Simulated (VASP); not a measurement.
# Lu2C (R-3m) in VASP: a series of runs, part 2 of 2

VASP 6.6.1. The steps go on from the part before.

## Step 3: Single point, PBEsol

This run uses another cell than the first one, of 19.04 Å³/atom.

Input file INCAR:

```
SYSTEM = Lu2C
  PREC = Accurate
  ENCUT = 520
  EDIFF = 1E-7
  ISMEAR = 0
  SIGMA = 0.05
  LREAL = .FALSE.
  LASPH = .TRUE.
  NELM = 60
  ALGO = Normal
  ISIF = 2
  LWAVE = .FALSE.
  LCHARG = .TRUE.
  GGA = PS
  LELF = .TRUE.
  LVHAR = .TRUE.
  NBANDS = 34
```

Input file KPOINTS:

```
regular mesh
0
G
  10 10 10
  0 0 0
```

Input file POSCAR:

```
Lu2C
1.0
    1.7024317325      0.9828994289      5.6879303563
   -1.7024317325      0.9828994289      5.6879303563
    0.0000000000     -1.9657988578      5.6879303563
Lu C
2 1
Direct
    0.2408270000      0.2408270000      0.2408270000
    0.7591730000      0.7591730000      0.7591730000
    0.5000000000      0.5000000000      0.5000000000
```

Potentials or basis: VASP PAW PBE potentials, release 64 (Lu, C).

On the command line:

```
$ cat potpaw_PBE.64/Lu/POTCAR potpaw_PBE.64/C/POTCAR > POTCAR
$ mpirun -np 1 vasp_std > vasp.out
```

OUTCAR:

```text
SYSTEM = Lu2C
   PREC = Accurate
   ENCUT = 520
   EDIFF = 1E-7
   ISMEAR = 0
   LREAL = .FALSE.
   LASPH = .TRUE.
   NELM = 60
   ISIF = 2
   GGA = PS

 ion  position               nearest neighbor table
   1  0.241  0.241  0.241-   3 2.34   3 2.34   3 2.34   2 3.20   2 3.20   2 3.20   2 3.72   2 3.72
                             2 3.72
   2  0.759  0.759  0.759-   3 2.34   3 2.34   3 2.34   1 3.20   1 3.20   1 3.20   1 3.72   1 3.72
                             1 3.72
   3  0.500  0.500  0.500-   1 2.34   1 2.34   2 2.34   2 2.34   1 2.34   2 2.34

  LATTYP: Found a trigonal (rhomboedric) cell.
 ALAT       =     6.0180492545
 COS(alpha) =     0.8399491675

  Lattice vectors:

 A1 = (   1.7024317325,   0.9828994289,   5.6879303563)
 A2 = (  -1.7024317325,   0.9828994289,   5.6879303563)
 A3 = (   0.0000000000,  -1.9657988578,   5.6879303563)

Analysis of symmetry for initial positions (statically):
=====================================================================
 Subroutine PRICEL returns:
 Original cell was already a primitive cell.

 Routine SETGRP: Setting up the symmetry group for a
 trigonal (rhombohedral) supercell.

 Subroutine GETGRP returns: Found 12 space group operations
 (whereof 12 operations were pure point group operations)
 out of a pool of 12 trial point group operations.

The static configuration has the point symmetry D_3d.

Analysis of symmetry for dynamics (positions and initial velocities):
=====================================================================
 Subroutine PRICEL returns:
 Original cell was already a primitive cell.

 Routine SETGRP: Setting up the symmetry group for a
 trigonal (rhombohedral) supercell.

 Subroutine GETGRP returns: Found 12 space group operations
 (whereof 12 operations were pure point group operations)
 out of a pool of 12 trial point group operations.

The dynamic configuration has the point symmetry D_3d.

 Subroutine INISYM returns: Found 12 space group operations
 (whereof 12 operations are pure point group operations),
 and found     1 'primitive' translations

----------------------------------------------------------------------------------------

                                     Primitive cell

  volume of cell :      57.1063

  direct lattice vectors                    reciprocal lattice vectors
     1.702431733  0.982899429  5.687930356     0.293697533  0.169566348  0.058603624
    -1.702431733  0.982899429  5.687930356    -0.293697533  0.169566348  0.058603624
     0.000000000 -1.965798858  5.687930356     0.000000000 -0.339132696  0.058603624

  length of vectors
     6.018049254  6.018049254  6.018049259     0.344158934  0.344158934  0.344158932

  position of ions in fractional coordinates (direct lattice)
     0.240827000  0.240827000  0.240827000
     0.759173000  0.759173000  0.759173000
     0.500000000  0.500000000  0.500000000

  ion indices of the primitive-cell ions
   primitive index   ion index
                 1           1
                 2           2
                 3           3

----------------------------------------------------------------------------------------

 KPOINTS: regular mesh

Automatic generation of k-mesh.
 Grid dimensions read from file:
 generate k-points for:   10   10   10

 Generating k-lattice:

  Cartesian coordinates                     Fractional coordinates (reciprocal lattice)
     0.029369753  0.016956635  0.005860362     0.100000000  0.000000000  0.000000000
    -0.029369753  0.016956635  0.005860362     0.000000000  0.100000000  0.000000000
     0.000000000 -0.033913270  0.005860362     0.000000000  0.000000000  0.100000000

  Length of vectors
     0.034415893  0.034415893  0.034415893

  Shift w.r.t. Gamma in fractional coordinates (k-lattice)
     0.000000000  0.000000000  0.000000000

 Subroutine IBZKPT returns following result:
 ===========================================

 Found    116 irreducible k-points:

 Following reciprocal coordinates:
            Coordinates               Weight
  0.000000  0.000000  0.000000      1.000000
  0.100000  0.000000  0.000000      6.000000
  0.200000  0.000000  0.000000      6.000000
  0.300000 -0.000000  0.000000      6.000000
  0.400000  0.000000 -0.000000      6.000000
  0.500000 -0.000000  0.000000      3.000000
[... 16 lines left out ...]
  0.300000  0.300000  0.000000      6.000000
  0.400000  0.300000  0.000000     12.000000
 [... further k-points ...]
   k-points           NKPTS =    116   k-points in BZ     NKDIM =    116   number of bands    NBANDS=     34
   number of dos      NEDOS =    301   number of ions     NIONS =      3
   total plane-waves  NPLWV = 110592
   dimension x,y,z NGX =    48 NGY =   48 NGZ =   48
   dimension x,y,z NGXF=    96 NGYF=   96 NGZF=   96
   ions per type =               2   1
   NGX,Y,Z   is equivalent  to a cutoff of  13.26, 13.26, 13.26 a.u.
   NGXF,Y,Z  is equivalent  to a cutoff of  26.52, 26.52, 26.52 a.u.
 SYSTEM =  Lu2C
   PREC   = accura    normal or accurate (medium, high low for compatibility)
   ISTART =      0    job   : 0-new  1-cont  2-samecut
   ICHARG =      2    charge: 1-file 2-atom 10-const
   ISPIN  =      1    spin polarized calculation?
   LNONCOLLINEAR =      F non collinear calculations
   LSORBIT =      F    spin-orbit coupling
   LASPH  =      T    aspherical Exc in radial PAW
   ENCUT  =  520.0 eV  38.22 Ry    6.18 a.u.  11.19 11.19 11.19*2*pi/ulx,y,z
   NELM   =     60;   NELMIN=  2; NELMDL= -5     # of ELM steps
   EDIFF  = 0.1E-06   stopping-criterion for ELM
   LREAL  =      F    real-space projection
   EDIFFG = 0.1E-05   stopping-criterion for IOM
   NSW    =      0    number of steps for IOM
   IBRION =     -1    ionic relax: 0-MD 1-quasi-New 2-CG
   NFREE  =      0    steps in history (QN), initial steepest desc. (CG)
   ISIF   =      2    stress and relaxation
   ISYM   =      2    0-nonsym 1-usesym 2-fastsym
   POTIM  = 0.5000    time-step for ionic-motion
   TEBEG  =    0.0;   TEEND  =   0.0 temperature during run
   PSTRESS=    0.0 pullay stress
   NELECT =      54.0000    total number of electrons
   NUPDOWN=      -1.0000    fix difference up-down
   EMIN   =  10.00;   EMAX   =-10.00  energy-range for DOS
   EFERMI =   0.00;   METHOD = LEGACY
   ISMEAR =     0;   SIGMA  =   0.05  broadening in eV -4-tet -1-fermi 0-gaus
   EFERMI_NEDOS =   21; number of points for ismear=-14 and -15
   IALGO  =     38    algorithm
   IMIX   =      4    mixing-type and parameters
     AMIX     =   0.40;   BMIX     =  1.00
     AMIX_MAG =   1.60;   BMIX_MAG =  1.00
  volume/ion in A,a.u.               =      19.04       128.46
  Fermi-wavevector in a.u.,A,eV,Ry     =   1.606860  3.036525 35.130220  2.581998
  Thomas-Fermi vector in A             =   2.702980
   LORBIT       =      0    0 simple, 1 ext, 2 COOP (PROOUT), +10 PAW based schemes
   GGA     = PS    functional components
   LHFCALC =     F    Hartree Fock is set to
   AEXX    =    0.0000 exact exchange contribution
   IVDW    =     0    specifies the selected vdW correction
   LEPSILON=     F    determine dielectric tensor
   LRPA    =     F    only Hartree local field effects (RPA)
 non-spin polarized calculation
 Gauss-broadening in eV      SIGMA  =   0.05
  energy-cutoff  :      520.00
  volume of cell :       57.11
 maximum number of plane-waves:      1552
 NGX is ok and might be reduce to    48
   NGX = 23   NGY = 23   NGZ = 23

 number of electron      54.0000005 magnetization

 Free energy of the ion-electron system (eV)
  ---------------------------------------------------
  ext. energy  EPLUGINS =         0.00000000
  ---------------------------------------------------
  free energy    TOTEN  =       -20.58389237 eV

  energy without entropy =      -20.58000076  energy(sigma->0) =      -20.58194656

 E-fermi :   2.6793     XC(G=0): -11.4999

 val. band max:        2.6648851611   @ k =   0.4000   0.4000  -0.0000
 cond. band min:       2.6821514622   @ k =   0.5000   0.4000  -0.0000
 fundamental gap:      0.0172663011
 Fermi energy:         2.6792964349

 k-point     1 :       0.0000    0.0000    0.0000
  band No.  band energies     occupation
      1     -52.5575      2.00000
      2     -52.5089      2.00000
      3     -23.6734      2.00000
      4     -23.0929      2.00000
      5     -23.0929      2.00000
      6     -23.0067      2.00000
[... 877 lines left out ...]
     33       9.1261      0.00000
     34       9.3155      0.00000

 [... further k-points ...]

------------------------ aborting loop because EDIFF is reached ----------------------------------------

  FORCE on cell =-STRESS in cart. coord.  units (eV):
  Direction    XX          YY          ZZ          XY          YZ          ZX
  --------------------------------------------------------------------------------------
  -------------------------------------------------------------------------------------
  Total        1.9445873      1.9445874      2.5647886      0.0000000      0.0000000      0.0000000
  in kB       54.5574074     54.5574085     71.9577955      0.0000000      0.0000000      0.0000000
  external PRESSURE =      60.3575371 kB  Pullay stress =       0.0000000 kB

 VOLUME and BASIS-vectors are now :
 -----------------------------------------------------------------------------
  energy-cutoff  :      520.00
  volume of cell :       57.11
      direct lattice vectors                 reciprocal lattice vectors
     1.702431733  0.982899429  5.687930356     0.293697533  0.169566348  0.058603624
    -1.702431733  0.982899429  5.687930356    -0.293697533  0.169566348  0.058603624
     0.000000000 -1.965798858  5.687930356     0.000000000 -0.339132696  0.058603624

 POSITION                                       TOTAL-FORCE (eV/Angst)
 -----------------------------------------------------------------------------------
      0.00000      0.00000      4.10942        -0.000000      0.000000      0.748060
      0.00000      0.00000     12.95437        -0.000000     -0.000000     -0.748060
      0.00000      0.00000      8.53190         0.000000      0.000000      0.000000
 -----------------------------------------------------------------------------------
    total drift:                                0.000000      0.000000     -0.000000

  FREE ENERGIE OF THE ION-ELECTRON SYSTEM (eV)
  ---------------------------------------------------
  free  energy   TOTEN  =       -20.5838923675 eV

  energy  without entropy=      -20.5800007594  energy(sigma->0) =      -20.58194656
```

Run time: 22 min. Hardware: 1 thread of Oxide Virtual Turin-like, shared host; peak memory 0.43 GiB.

What came out:

```
Free energy            : -20.5839 eV
Pressure               : 6.0 GPa
Largest force          : 0.748 eV/Å
Band gap on the k mesh : zero (bands 27 and 28 overlap by 0.34 eV)
```

Forces on the atoms (eV/Å):
```
Lu   0.000  0.000  0.748
Lu   0.000  0.000 -0.748
C    0.000  0.000  0.000
```

Stress tensor (GPa, compression positive):
```
5.46 0.00 0.00
0.00 5.46 0.00
0.00 0.00 7.20
```

Caveat: the cell stands under pressure; the PAW data sets were made with another functional, which shifts forces and pressure a little; spin-orbit coupling is left out, which moves the levels of the heavy elements.

## Step 4: Single point, PBEsol

This run uses another cell than the first one, of 19.55 Å³/atom.

Input file INCAR:

```
SYSTEM = Lu2C
PREC = Accurate
ENCUT = 520
EDIFF = 1E-7
ISMEAR = 0
SIGMA = 0.05
LREAL = .False.
LASPH = .True.
NELM = 80
ALGO = Normal
ISIF = 2
LWAVE = .False.
LCHARG = .False.
GGA = PS
NBANDS = 34
```

Input file KPOINTS:

```
Automatic mesh
0
Gamma
  10 10 10
  0 0 0
```

Input file POSCAR:

```
Lu2C
1.0
    1.7176328202      0.9916757810      5.7387181360
   -1.7176328202      0.9916757810      5.7387181360
    0.0000000000     -1.9833515621      5.7387181360
Lu C
2 1
Direct
    0.2408270000      0.2408270000      0.2408270000
    0.7591730000      0.7591730000      0.7591730000
    0.5000000000      0.5000000000      0.5000000000
```

On the command line:

```
$ cat potpaw_PBE.64/Lu/POTCAR potpaw_PBE.64/C/POTCAR > POTCAR
$ mpirun -np 1 vasp_std > vasp.out
```

It took 19 min on 1 thread of Oxide Virtual Turin-like, shared host; peak memory 0.43 GiB.

Results (log left out):

```
Free energy            : -20.6279 eV
Pressure               : 3.0 GPa
Largest force          : 0.470 eV/Å
Band gap on the k mesh : zero (bands 27 and 28 overlap by 0.30 eV)
```

Forces in eV/Å, atoms in the order of the input:
```
Lu   0.000  0.000  0.470
Lu   0.000  0.000 -0.470
C    0.000  0.000  0.000
```

Stress tensor (GPa, compression positive):
```
2.49 0.00 0.00
0.00 2.49 0.00
0.00 0.00 4.03
```

Levels at points of the mesh, in eV from the Fermi level:
| k point | band 24 | band 25 | band 26 | band 27 | band 28 | band 29 | band 30 | band 31 |
| --- | --- | --- | --- | --- | --- | --- | --- | --- |
| (0.00, 0.00, 0.00) | -3.84 | -2.15 | -1.32 | -1.32 | 2.59 | 2.59 | 2.75 | 4.87 |
| (0.50, 0.00, 0.00) | -3.54 | -1.71 | -1.16 | -0.35 | -0.08 | 0.91 | 4.26 | 4.62 |
| (0.50, 0.50, 0.00) | -3.85 | -1.59 | -1.28 | -0.45 | -0.13 | 1.60 | 4.33 | 5.17 |
| (0.50, 0.50, 0.50) | -4.02 | -1.23 | -1.23 | -0.66 | 1.24 | 2.85 | 2.85 | 4.39 |

Caveat: the cell stands under pressure; the PAW data sets were made with another functional, which shifts forces and pressure a little; spin-orbit coupling is left out, which moves the levels of the heavy elements.

## Step 5: Single point, PBEsol

This run uses another cell than the first one, of 20.06 Å³/atom.

Input file INCAR:

```
SYSTEM = Lu2C
PREC = Accurate
ENCUT = 520
EDIFF = 1E-6
ISMEAR = 0
SIGMA = 0.05
LREAL = .FALSE.
LASPH = .TRUE.
NELM = 60
ALGO = Normal
ISIF = 2
LWAVE = .FALSE.
LCHARG = .TRUE.
GGA = PS
LELF = .TRUE.
LVHAR = .TRUE.
NBANDS = 34
```

Input file KPOINTS:

```
regular mesh
0
G
  10 10 10
  0 0 0
```

Input file POSCAR:

```
Lu2C
1.0
    1.7325695075      1.0002994816      5.7886225377
   -1.7325695075      1.0002994816      5.7886225377
    0.0000000000     -2.0005989631      5.7886225377
Lu C
2 1
Direct
    0.2408270000      0.2408270000      0.2408270000
    0.7591730000      0.7591730000      0.7591730000
    0.5000000000      0.5000000000      0.5000000000
```

Potentials or basis: VASP PAW PBE potentials, release 64 (Lu, C).

On the command line:

```
$ cat potpaw_PBE.64/Lu/POTCAR potpaw_PBE.64/C/POTCAR > POTCAR
$ mpirun -np 1 vasp_std > vasp.out
```

OUTCAR:

```text
SYSTEM = Lu2C
   PREC = Accurate
   ENCUT = 520
   EDIFF = 1E-6
   ISMEAR = 0
   LREAL = .FALSE.
   LASPH = .TRUE.
   NELM = 60
   ISIF = 2
   GGA = PS

 ion  position               nearest neighbor table
   1  0.241  0.241  0.241-   3 2.38   3 2.38   3 2.38   2 3.26   2 3.26   2 3.26   2 3.78   2 3.78
                             2 3.78
   2  0.759  0.759  0.759-   3 2.38   3 2.38   3 2.38   1 3.26   1 3.26   1 3.26   1 3.78   1 3.78
                             1 3.78
   3  0.500  0.500  0.500-   1 2.38   1 2.38   2 2.38   2 2.38   1 2.38   2 2.38

  LATTYP: Found a trigonal (rhomboedric) cell.
 ALAT       =     6.1245854582
 COS(alpha) =     0.8399491675

  Lattice vectors:

 A1 = (   1.7325695075,   1.0002994816,   5.7886225377)
 A2 = (  -1.7325695075,   1.0002994816,   5.7886225377)
 A3 = (   0.0000000000,  -2.0005989631,   5.7886225377)

Analysis of symmetry for initial positions (statically):
=====================================================================
 Subroutine PRICEL returns:
 Original cell was already a primitive cell.

 Routine SETGRP: Setting up the symmetry group for a
 trigonal (rhombohedral) supercell.

[... 166 lines left out ...]

  energy without entropy =      -20.64053049  energy(sigma->0) =      -20.64241782

 E-fermi :   2.4536     XC(G=0): -11.2339

 val. band max:        2.4484516863   @ k =  -0.4000   0.2000  -0.0000
 cond. band min:       2.4589461080   @ k =  -0.4000   0.4000   0.0000
 fundamental gap:      0.0104944217
 Fermi energy:         2.4536471394

 k-point     1 :       0.0000    0.0000    0.0000
  band No.  band energies     occupation
      1     -52.9361      2.00000
      2     -52.8981      2.00000
      3     -23.9681      2.00000
      4     -23.4836      2.00000
      5     -23.4836      2.00000
      6     -23.4099      2.00000
[... 877 lines left out ...]
     33       8.6089      0.00000
     34       8.7486      0.00000

 [... further k-points ...]

------------------------ aborting loop because EDIFF is reached ----------------------------------------

  FORCE on cell =-STRESS in cart. coord.  units (eV):
  Direction    XX          YY          ZZ          XY          YZ          ZX
  --------------------------------------------------------------------------------------
  -------------------------------------------------------------------------------------
  Total       -0.0717530     -0.0717530      0.4349693      0.0000000      0.0000000      0.0000000
  in kB       -1.9098680     -1.9098680     11.5776923      0.0000000      0.0000000      0.0000000
  external PRESSURE =       2.5859854 kB  Pullay stress =       0.0000000 kB

 VOLUME and BASIS-vectors are now :
 -----------------------------------------------------------------------------
  energy-cutoff  :      520.00
  volume of cell :       60.19
      direct lattice vectors                 reciprocal lattice vectors
     1.732569508  1.000299482  5.788622538     0.288588710  0.166616768  0.057584223
    -1.732569508  1.000299482  5.788622538    -0.288588710  0.166616768  0.057584223
     0.000000000 -2.000598963  5.788622538     0.000000000 -0.333233536  0.057584223

 POSITION                                       TOTAL-FORCE (eV/Angst)
 -----------------------------------------------------------------------------------
      0.00000      0.00000      4.18217        -0.000000      0.000000      0.218472
      0.00000      0.00000     13.18370        -0.000000     -0.000000     -0.218472
      0.00000      0.00000      8.68293         0.000000     -0.000000      0.000000
 -----------------------------------------------------------------------------------
    total drift:                                0.000000      0.000000     -0.000000

  FREE ENERGIE OF THE ION-ELECTRON SYSTEM (eV)
  ---------------------------------------------------
  free  energy   TOTEN  =       -20.6443051391 eV

  energy  without entropy=      -20.6405304915  energy(sigma->0) =      -20.64241782
```

stdout:

```text
POSCAR found type information on POSCAR LuC
 POSCAR found :  2 types and       3 ions
 scaLAPACK will be used
 -----------------------------------------------------------------------------
|                                                                             |
|                                                                             |
|     You enforced a specific xc type in the INCAR file but a different       |
|     I HOPE YOU KNOW WHAT YOU ARE DOING!                                     |
|                                                                             |
 -----------------------------------------------------------------------------

 LDA part: xc-table for (Slater+PW92), standard interpolation
 POSCAR, INCAR and KPOINTS ok, starting setup
 FFT: planning ... GRIDC
 FFT: planning ... GRID_SOFT
 FFT: planning ... GRID
 WAVECAR not read
 entering main loop
```

It took 11 min on 1 thread of Oxide Virtual Turin-like, shared host; peak memory 0.44 GiB.

Results:

```
Free energy            : -20.6443 eV
Pressure               : 0.3 GPa
Largest force          : 0.218 eV/Å
Band gap on the k mesh : zero (bands 27 and 28 overlap by 0.25 eV)
```

Forces on the atoms (eV/Å):
```
Lu   0.000  0.000  0.218
Lu   0.000  0.000 -0.218
C    0.000  0.000  0.000
```

Levels at points of the mesh, in eV from the Fermi level:
| k point | band 25 | band 26 | band 27 | band 28 | band 29 | band 30 |
| --- | --- | --- | --- | --- | --- | --- |
| (0.00, 0.00, 0.00) | -2.18 | -1.29 | -1.29 | 2.56 | 2.56 | 2.71 |
| (0.50, 0.00, 0.00) | -1.69 | -1.14 | -0.34 | -0.08 | 0.89 | 4.18 |
| (0.50, 0.50, 0.00) | -1.58 | -1.26 | -0.40 | -0.15 | 1.55 | 4.22 |
| (0.50, 0.50, 0.50) | -1.20 | -1.20 | -0.64 | 1.19 | 2.82 | 2.82 |

Caveat: the PAW data sets were made with another functional, which shifts forces and pressure a little; spin-orbit coupling is left out, which moves the levels of the heavy elements.

## Step 6: Summary

| cell | gap on the mesh (eV) | pressure (GPa) | largest force (eV/Å) |
| --- | --- | --- | --- |
| a = 5.963 Å, angles 32.9°, 3 atoms | none | 9.4 | 1.05 |
| a = 6.018 Å, angles 32.9°, 3 atoms | none | 6.0 | 0.75 |
| a = 6.072 Å, angles 32.9°, 3 atoms | none | 3.0 | 0.47 |
| a = 6.125 Å, angles 32.9°, 3 atoms | none | 0.3 | 0.22 |

Alike in all rows: task single point; level PBEsol; potentials or basis VASP PAW PBE potentials, release 64 (Lu, C); no spin polarisation; k mesh 10 × 10 × 10; cutoff (eV) 520; smearing gaussian 0.05 eV.

Caveats: the PAW data sets were made with another functional, which shifts forces and pressure a little; spin-orbit coupling is left out, which moves the levels of the heavy elements; the cell stands under pressure (at least some runs).

Absolute energies hang on the potentials; compare differences alone.
